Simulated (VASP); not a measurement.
# NO on the (1 1 0) face of CdTe, part 2 of 9

Aim: how strongly NO binds to the (1 1 0) face of CdTe, and how it shifts the vacuum level. The molecule starts over a top site, flat. The start is a cell from a database of measured crystal structures.

VASP 6.6.1, plane waves and PAW; the level of theory is named at each step.

So far. Step 2 (Surface relaxation): The run ended after 30 ionic steps, 1.293 eV below its first step, once the forces on the free atoms met EDIFFG = -0.03.

The database entry behind the starting cell differs from later determinations by our own check (an axis about 1.1 % short against later determinations), so it need not match the best structure at ambient conditions.

### 3. Vacuum level and density of states

Level of this step: PBE with D3(BJ); plane waves and PAW (Cd, Te) (VASP).

A static run writes the electrostatic potential without exchange and correlation (LVHAR), which is flat in the vacuum and gives the level to count from. The dipole correction cancels the field that unlike faces would set up across the vacuum.

Input file INCAR:

```
SYSTEM = CdTe
PREC = Normal
ENCUT = 400
EDIFF = 1E-06
NELM = 120
ISMEAR = 0
SIGMA = 0.05
LREAL = Auto
ALGO = Fast
GGA = PE
IVDW = 12
NBANDS = 82
LORBIT = 11
LWAVE = .FALSE.
LCHARG = .TRUE.
IDIPOL = 3
LDIPOL = .TRUE.
DIPOL = 0.5 0.5 0.434
LVHAR = .TRUE.
LVACPOTAV = .TRUE.
LELF = .TRUE.
NEDOS = 1500
```

Input file POSCAR:

```
CdTe
1.0
    9.0651089348      0.0000000000      0.0000000000
    0.0000000000      6.4100000000      0.0000000000
    0.0000000000      0.0000000000     22.5325544674
Cd Te
6 6
Direct
    0.2500000000      0.5000000000      0.3328517400
    0.7500000000      0.5000000000      0.3328517400
    0.5000000000      0.0615503203      0.4471454154
    0.0000000000      0.0615503203      0.4471454154
    0.7500000000      0.4805721125      0.5104883889
    0.2500000000      0.4805721125      0.5104883889
    0.5000000000      0.2500000000      0.3328517400
    0.0000000000      0.2500000000      0.3328517400
    0.7500000000      0.8000211988      0.4265415704
    0.2500000000      0.8000211988      0.4265415704
    0.0000000000      0.2778943619      0.5543556737
    0.5000000000      0.2778943619      0.5543556737
```

Input file KPOINTS:

```
Automatic mesh
0
Gamma
2 3 1
0 0 0
```

The projector-augmented-wave data sets are Cd and Te (PBE family, release 64).

Launch:

```console
$ mpirun -np 4 vasp_std
```

The log of the run:

```text
[banner, memory and clock lines left out]
running    4 mpi-ranks, on    1 nodes
 distrk:  each k-point on    4 cores,    1 groups
 distr:  one band on    1 cores,    4 groups

 POSCAR found type information on POSCAR CdTe
 POSCAR found :  2 types and      12 ions
 LDA part: xc-table for (Slater+PW92), standard interpolation
|                                                                             |
|           W    W    AA    RRRRR   N    N  II  N    N   GGGG   !!!           |
|           W    W   A  A   R    R  NN   N  II  NN   N  G    G  !!!           |
|           W    W  A    A  R    R  N N  N  II  N N  N  G       !!!           |
|           W WW W  AAAAAA  RRRRR   N  N N  II  N  N N  G  GGG   !            |
|           WW  WW  A    A  R   R   N   NN  II  N   NN  G    G                |
|           W    W  A    A  R    R  N    N  II  N    N   GGGG   !!!           |
|                                                                             |
|     The number of bands has been changed from the values supplied in        |
|     The orbitals not found in the WAVECAR file will be initialized with     |
|     random numbers, which is usually adequate. For correlated               |
|     calculations, however, you should redo the groundstate calculation.     |
|     I found NBANDS = 82. Now, NBANDS = 84.                                  |
|                                                                             |

 POSCAR, INCAR and KPOINTS ok, starting setup
 FFT: planning ... GRIDC
 FFT: planning ... GRID_SOFT
 FFT: planning ... GRID
 WAVECAR not read
 entering main loop
       N       E                     dE             d eps       ncg     rms          rms(c)
DAV:   1     0.732834505158E+03    0.73283E+03   -0.31902E+04   672   0.771E+02
DAV:   2     0.369960632501E+02   -0.69584E+03   -0.66306E+03   856   0.207E+02
DAV:   3    -0.269711841569E+02   -0.63967E+02   -0.63439E+02   788   0.677E+01
DAV:   4    -0.286495211554E+02   -0.16783E+01   -0.16763E+01   824   0.106E+01
DAV:   5    -0.286890550638E+02   -0.39534E-01   -0.39528E-01   864   0.171E+00    0.132E+01
RMM:   6    -0.267722248890E+02    0.19168E+01   -0.31811E+00   702   0.494E+00    0.102E+01
RMM:   7    -0.266000237725E+02    0.17220E+00   -0.13247E+00   765   0.241E+00    0.254E+00
RMM:   8    -0.265780075927E+02    0.22016E-01   -0.70436E-02   805   0.882E-01    0.938E-01
RMM:   9    -0.265763537029E+02    0.16539E-02   -0.27332E-02   797   0.379E-01    0.332E-01
RMM:  10    -0.265768451217E+02   -0.49142E-03   -0.27486E-03   846   0.177E-01    0.109E-01
RMM:  11    -0.265774213677E+02   -0.57625E-03   -0.80526E-04   842   0.820E-02    0.524E-02
RMM:  12    -0.265776599974E+02   -0.23863E-03   -0.21814E-04   866   0.460E-02    0.522E-02
RMM:  13    -0.265777389991E+02   -0.79002E-04   -0.35336E-05   879   0.164E-02    0.531E-02
RMM:  14    -0.265779680440E+02   -0.22904E-03   -0.38437E-05   822   0.120E-02    0.324E-02
RMM:  15    -0.265780239991E+02   -0.55955E-04   -0.13903E-05   843   0.110E-02    0.191E-02
RMM:  16    -0.265780793730E+02   -0.55374E-04   -0.43884E-06   737   0.441E-03    0.923E-03
RMM:  17    -0.265781687858E+02   -0.89413E-04   -0.13929E-05   768   0.547E-03    0.947E-03
RMM:  18    -0.265781715784E+02   -0.27926E-05   -0.11463E-06   640   0.178E-03    0.585E-03
RMM:  19    -0.265781986860E+02   -0.27108E-04   -0.19616E-06   717   0.251E-03    0.315E-03
RMM:  20    -0.265782079317E+02   -0.92457E-05   -0.56520E-07   674   0.130E-03    0.268E-03
RMM:  21    -0.265782148078E+02   -0.68761E-05   -0.17744E-07   510   0.756E-04    0.389E-03
RMM:  22    -0.265782190626E+02   -0.42549E-05   -0.23094E-07   640   0.990E-04    0.213E-03
RMM:  23    -0.265782202922E+02   -0.12296E-05   -0.19398E-08   404   0.517E-04    0.488E-04
RMM:  24    -0.265782223246E+02   -0.20323E-05   -0.84081E-08   537   0.738E-04    0.852E-04
RMM:  25    -0.265782224942E+02   -0.16963E-06    0.00000E+00   362   0.412E-04
|                                                                             |
|           W    W    AA    RRRRR   N    N  II  N    N   GGGG   !!!           |
|           W    W   A  A   R    R  NN   N  II  NN   N  G    G  !!!           |
|           W    W  A    A  R    R  N N  N  II  N N  N  G       !!!           |
|           W WW W  AAAAAA  RRRRR   N  N N  II  N  N N  G  GGG   !            |
|           WW  WW  A    A  R   R   N   NN  II  N   NN  G    G                |
|           W    W  A    A  R    R  N    N  II  N    N   GGGG   !!!           |
|                                                                             |
|     Did not find any points to average over, which means that no vacuum     |
|     field-free region was found. Please increase the size of  your cell     |
|     in the dimension of the dipole correction to obtain accurate            |
|     workfunction values.                                                    |
|                                                                             |

   1 F= -.29331517E+02 E0= -.29331517E+02  d E =-.222425E-10
```

It took 76 s on 4 MPI ranks of AMD EPYC 7R43, shared host; peak memory 0.93 GiB; 5 min of CPU time.

OUTCAR, selected parts (step 3):

```text
 Subroutine GETGRP returns: Found  2 space group operations
 (whereof  2 operations were pure point group operations)

The static configuration has the point symmetry C_1h.

 Found      4 irreducible k-points:

   k-points           NKPTS =      4   k-points in BZ     NKDIM =      4   number of bands    NBANDS=     84

   NELECT =     108.0000    total number of electrons

 dipolmoment           0.000000      0.000000      0.117844 electrons x Angstroem

 E-fermi :  -2.4404

 k-point     1 :       0.0000    0.0000    0.0000
  band No.  band energies     occupation
    ...
     50      -3.5117      2.00000
     51      -3.3195      2.00000
     52      -3.3097      2.00000
     53      -3.2438      2.00000
     54      -2.6593      2.00000
     55      -1.5018      0.00000
     56      -0.9398      0.00000
     57      -0.3878      0.00000
     58      -0.2946      0.00000
     59       0.1368      0.00000
    ...

 k-point     2 :       0.5000    0.0000    0.0000
  band No.  band energies     occupation
    ...
     50      -3.9670      2.00000
     51      -3.4646      2.00000
     52      -3.4646      2.00000
     53      -3.3253      2.00000
     54      -3.3253      2.00000
     55      -0.8221      0.00000
     56      -0.8221      0.00000
     57      -0.0635      0.00000
     58      -0.0635      0.00000
     59       0.3568      0.00000
    ...

 Edisp (eV)   -2.75329

  Total      -0.11428    -2.23035    -0.69793     0.00000     0.34407     0.00000
  in kB      -0.13984    -2.72924    -0.85404     0.00000     0.42103     0.00000
  external pressure =       -1.24 kB  Pullay stress =        0.00 kB

 POSITION                                       TOTAL-FORCE (eV/Angst)
 -----------------------------------------------------------------------------------
      2.26628      3.20500      7.50000         0.000000     -0.187335      0.560065
      6.79883      3.20500      7.50000         0.000000     -0.187335      0.560065
      4.53255      0.39454     10.07533        -0.000000      0.004112     -0.011137
      0.00000      0.39454     10.07533         0.000000      0.004112     -0.011137
      6.79883      3.08047     11.50261         0.000000      0.013454      0.004067
      2.26628      3.08047     11.50261        -0.000000      0.013454      0.004067
      4.53255      1.60250      7.50000         0.000000      0.150757     -0.575528
      0.00000      1.60250      7.50000         0.000000      0.150757     -0.575528
      6.79883      5.12814      9.61107         0.000000      0.000498      0.005349
      2.26628      5.12814      9.61107         0.000000      0.000498      0.005349
      0.00000      1.78130     12.49105        -0.000000      0.018513      0.017184
      4.53255      1.78130     12.49105        -0.000000      0.018513      0.017184
 -----------------------------------------------------------------------------------
    total drift:                                0.000000     -0.028622      0.025165

  FREE ENERGIE OF THE ION-ELECTRON SYSTEM (eV)
  ---------------------------------------------------
  free  energy   TOTEN  =       -29.3315172052 eV

  energy  without entropy=      -29.3315172051  energy(sigma->0) =      -29.33151721

 vacuum level on the upper side and lower side of the slab         2.470         2.103

 total charge
# of ion       s       p       d       tot
------------------------------------------
    1        0.501   0.249   9.530  10.280
    2        0.501   0.249   9.530  10.280
    3        0.470   0.306   9.525  10.301
    4        0.470   0.306   9.525  10.301
    5        0.503   0.264   9.524  10.290
    6        0.503   0.264   9.524  10.290
    7        1.367   2.015   0.017   3.399
    8        1.367   2.015   0.017   3.399
    9        1.356   2.036   0.020   3.413
   10        1.356   2.036   0.020   3.413
   11        1.372   2.002   0.018   3.392
   12        1.372   2.002   0.018   3.392
--------------------------------------------------
tot         11.137  13.743  57.269  82.149

[... 5 parts as in an earlier step ...]

[... 4 further parts left out ...]
```

Numbers from this step:

```
electronic cycles                                 : 25
Fermi energy                                      : -2.440 eV
dipole moment                                     : 0, 0, 0.1178 e·Å
vacuum levels                                     : 2.47, 2.103 eV
ionisation potentials of the upper and lower face : 5.129, 4.762 eV
electron affinities of the upper and lower face   : 3.972, 3.605 eV
gap on the k-mesh                                 : 1.157 eV
least direct gap on the k-mesh                    : 1.157 eV
```

The density of states has structure finer than the step of the table below, so its rows give means over 1 eV, whole bins alone (the curve runs from -11.9 to 7.93 eV). Peaks (eV: height): total -10.4: 38.4, -8.2: 180, -7.6: 38.4, -3.9: 37.0; Cd s -3.9: 7.78, -3.3: 4.36, 2.8: 3.86, 3.0: 5.21; Cd p 4.4: 1.99, 5.1: 2.09, 5.3: 3.02, 6.0: 2.79; Cd d -8.2: 168; Te s -10.8: 11.2, -10.4: 21.5, -7.6: 3.86.

Density of states against energy, zero at the valence-band top; means over each step; values in states/eV/cell:

```tsv
energy (eV)	total	Cd s	Cd p	Cd d	Te s	Te p
-11	4.98	0.109	0.0404	0.440	2.86	0.00729
-10	7.02	0.0827	0.0720	0.921	3.93	0.0235
-9	0	0	0	0	0	0
-8	59.9	0.0714	0.0314	54.8	0.957	0.325
-7	0.0710	4.2e-5	2.4e-4	0.0569	0.00822	1.4e-4
-6	0	0	0	0	0	0
-5	0	0	0	0	0	0
-4	6.00	1.30	0.0704	0.124	0.109	1.28
-3	5.01	0.989	0.0692	0.120	0.178	1.09
-2	8.34	0.282	0.507	0.197	0.0899	2.73
-1	15.5	0.110	0.792	0.482	0.0584	6.15
0	1.11	3.6e-4	0.0530	0.0609	2.2e-4	0.506
1	0.478	0.0758	0.0192	0.00558	0.0369	0.0607
2	5.17	0.781	0.320	0.0669	0.180	0.727
3	9.69	1.27	0.531	0.167	0.219	1.56
4	7.07	0.308	0.682	0.0899	0.121	0.379
5	13.5	0.222	1.14	0.194	0.167	0.794
6	16.7	0.130	1.15	0.239	0.136	0.813
7	7.36	0.0534	0.398	0.109	0.0428	0.392
```

Zero at the Fermi level. The planar average of the electrostatic potential by height:

height (Å), planar average of the electrostatic potential (eV) and a bar from the least value:
```
      0.0       4.54 #############################
      0.5       4.54 #############################
      1.0       4.54 #############################
      1.5       4.54 #############################
      2.0       4.54 #############################
      2.5       4.54 #############################
      3.0       4.54 #############################
      3.5       4.54 #############################
      4.0       4.54 #############################
      4.5       4.53 #############################
      5.0       4.50 #############################
      5.5       4.37 #############################
      6.0       3.88 ###########################
      6.5       2.07 #######################
      7.0      -3.41 ########
      7.5      -6.58 
      8.0      -3.58 ########
      8.5       1.08 ####################
      9.0      -1.40 ##############
      9.5      -6.03 #
     10.0      -5.34 ###
     10.5      -1.15 ##############
     11.0       0.19 ##################
     11.5      -0.08 #################
     12.0      -3.58 ########
     12.5      -4.82 #####
     13.0      -1.18 ##############
     13.5       3.38 ##########################
     14.0       4.52 #############################
     14.5       4.81 ##############################
     15.0       4.89 ##############################
     15.5       4.90 ##############################
     16.0       4.91 ##############################
     16.5       4.91 ##############################
     17.0       4.91 ##############################
     17.5       4.91 ##############################
     18.0       4.91 ##############################
     18.5       4.91 ##############################
     19.0       4.91 ##############################
     19.5       4.91 ##############################
     20.0       4.91 ##############################
     20.5       4.91 ##############################
     21.0       4.74 ##############################
     21.5       4.54 #############################
     22.0       4.54 #############################
```

Density of states in the PAW spheres, an atom over height of the layer and energy from the Fermi level.

Ten even steps from '_' (0.00 states/eV) to '@' (1.23 states/eV), each cell a mean:
```
__________
__________
__________
__________
....____..
%%++....%%
****....%%
::**....**
--++::..@@
::==....==
==@@::::%%
__..____..
..--..__..
..__..__..
__________
::==::==--
::::__--..
..____::..
==##%%::::
....______
__________
__________
```
Columns: height of the layer (Å) from 7.5 to 12.5 (not evenly spaced); rows upwards: energy from the Fermi level (eV) from -4.9 to 0.5.

Force by atom:

```tsv
atom	x (eV/Å)	y (eV/Å)	z (eV/Å)	size
Cd1	0.000	-0.187	0.560	0.591
Cd2	0.000	-0.187	0.560	0.591
Cd3	0.000	0.004	-0.011	0.012
Cd4	0.000	0.004	-0.011	0.012
Cd5	0.000	0.013	0.004	0.014
Cd6	0.000	0.013	0.004	0.014
Te7	0.000	0.151	-0.576	0.595
Te8	0.000	0.151	-0.576	0.595
Te9	0.000	0.000	0.005	0.005
Te10	0.000	0.000	0.005	0.005
Te11	0.000	0.019	0.017	0.025
Te12	0.000	0.019	0.017	0.025
```

ELF in the cb plane at fractional x = 0.000, with atoms of Cd and Te within 0.2 Å of it. It is the smooth field of the valence electrons, not physical close to the nuclei.

Values, 9 rows by 16 columns, each cell a mean:
```
0.00 0.00 0.09 0.11 0.34 0.34 0.11 0.19 0.22 0.19 0.18 0.28 0.15 0.10 0.03 0.00
0.00 0.00 0.00 0.00 0.01 0.01 0.02 0.09 0.13 0.07 0.01 0.01 0.00 0.02 0.00 0.00
0.00 0.00 0.01 0.00 0.01 0.02 0.01 0.03 0.04 0.02 0.03 0.03 0.01 0.01 0.00 0.00
0.00 0.00 0.01 0.02 0.10 0.18 0.10 0.02 0.01 0.07 0.28 0.31 0.12 0.05 0.00 0.00
0.00 0.01 0.02 0.07 0.33 0.58 0.50 0.13 0.03 0.31 0.70 0.72 0.40 0.08 0.05 0.00
0.00 0.01 0.02 0.19 0.63 0.76 0.78 0.42 0.11 0.54 0.75 0.85 0.67 0.17 0.04 0.00
0.00 0.02 0.04 0.36 0.83 0.69 0.76 0.47 0.20 0.58 0.64 0.84 0.78 0.25 0.06 0.00
0.00 0.00 0.14 0.47 0.87 0.87 0.80 0.30 0.15 0.41 0.84 0.91 0.75 0.28 0.05 0.00
0.00 0.00 0.00 0.43 0.78 0.85 0.55 0.20 0.03 0.26 0.65 0.78 0.57 0.18 0.00 0.00
```
Columns run along c (16.0 Å, from fractional 0.08 to 0.79 of the cell), rows up along b (6.4 Å). Atoms in or near the plane, at fractional coordinates: Cd at (0.45, 0.06), Te at (0.33, 0.25), Te at (0.55, 0.28).

Electrostatic potential energy in the cb plane at fractional x = 0.000, with atoms of Cd and Te within 0.2 Å of it. With pseudopotentials it is smooth inside the atoms' cores, unlike the true potential.

Values in eV, 9 rows by 16 columns, each cell a mean:
```
  2   2   2   2   2   2   2   2   1  -7 -11  -1   2   2   2   2
  2   2   2   2   2   2   2   2   2   0   0   1   2   2   2   2
  2   2   2   2   2   2   2   2   2   2   2   2   2   2   2   2
  2   2   2   2   2   2   2   2   2   2   2   2   2   2   2   2
  2   2   2   2   2   2   1  -1   1   2   2   0  -4  -1   2   2
  2   2   2   2   2   2  -5 -38 -12   2   1  -9 -51 -20   2   2
  2   2   2   2   2   2 -18 -62 -34  -2  -3 -19 -62 -34   1   3
  2   2   2   2   2   2  -7 -50 -20 -11 -14  -8 -36 -11   2   3
  2   2   2   2   2   2   1  -3  -2 -13 -16  -5  -1   1   2   3
```
Columns run along c (16.0 Å, from fractional 0.00 to 0.71 of the cell; values clipped at the 3rd and 97th percentile), rows up along b (6.4 Å). Atoms in or near the plane, at fractional coordinates: Cd at (0.45, 0.06), Te at (0.33, 0.25), Te at (0.55, 0.28).

Valence density in the cb plane at fractional x = 0.000, with atoms of Cd and Te within 0.2 Å of it. It is the smooth field of the valence electrons, not physical close to the nuclei.

Ten steps, logarithmic in the rise over the least value, from '0' (-0.3 e/Å³) to '9' (8.2 e/Å³), each cell a mean:
```
33333333333333333333333334577643333333333333
33333333333333333333333333444433333333333333
33333333333333333333333333333333333333333333
33333333333333333333333333333333333333333333
33333333333333333333333333333333333333333333
33333333333333333333333333333333333333333333
33333333333333333333333333333333333333333333
33333333333333333333333333333333333333333333
33333333333333333333333333333333344433333333
33333333333333333334444333333333444443333333
33333333333333333344444433333334444444333333
33333333333333333444334443333334430344333333
33333333333333333444004444344444430344433333
33333333333333333444334444566544444454333333
33333333333333333345544445788754444444333333
33333333333333333334444445899864444433333333
33333333333333333333333335799854333333333333
```
Columns run along c (16.0 Å, from fractional 0.00 to 0.71 of the cell), rows up along b (6.4 Å). Atoms in or near the plane, at fractional coordinates: Cd at (0.45, 0.06), Te at (0.33, 0.25), Te at (0.55, 0.28).

The map of layer states is cut here 0.5 eV above the Fermi level, so it leaves out the states above that, and it starts at -5 eV, leaving out a taller peak below that would set the scale.

The vacuum level lies 5.13 eV above the highest filled level at the upper face; the two faces differ by 0.37 eV, the step that the slab's dipole of 0.118 e·Å makes.

VASP counts the dipole in electrons times Å, so a positive number points the physical dipole along −c.

The program found no field-free point at its default tolerance, but its printed level agrees with the flat part of the planar average.

(Part 2 of 9 ends here.)

[Lines on the potential files, build, host, timing and source positions are cut from VASP's logs without a mark.]

[Logs are printed without paths, hosts, clocks, repeated set-up lines and the standing remarks that a program may print on its own settings, such as how far it seeks lower states.]

[Hosts, paths, dates, database ids (printed as entryN), source tags and the programs' standing remarks are cut or masked in the printed files.]

[Runs that stopped without an error message from VASP are left out.]

[In band tables of VASP the shares of atoms and orbitals are scaled to a sum of 1 inside the atoms' spheres.]
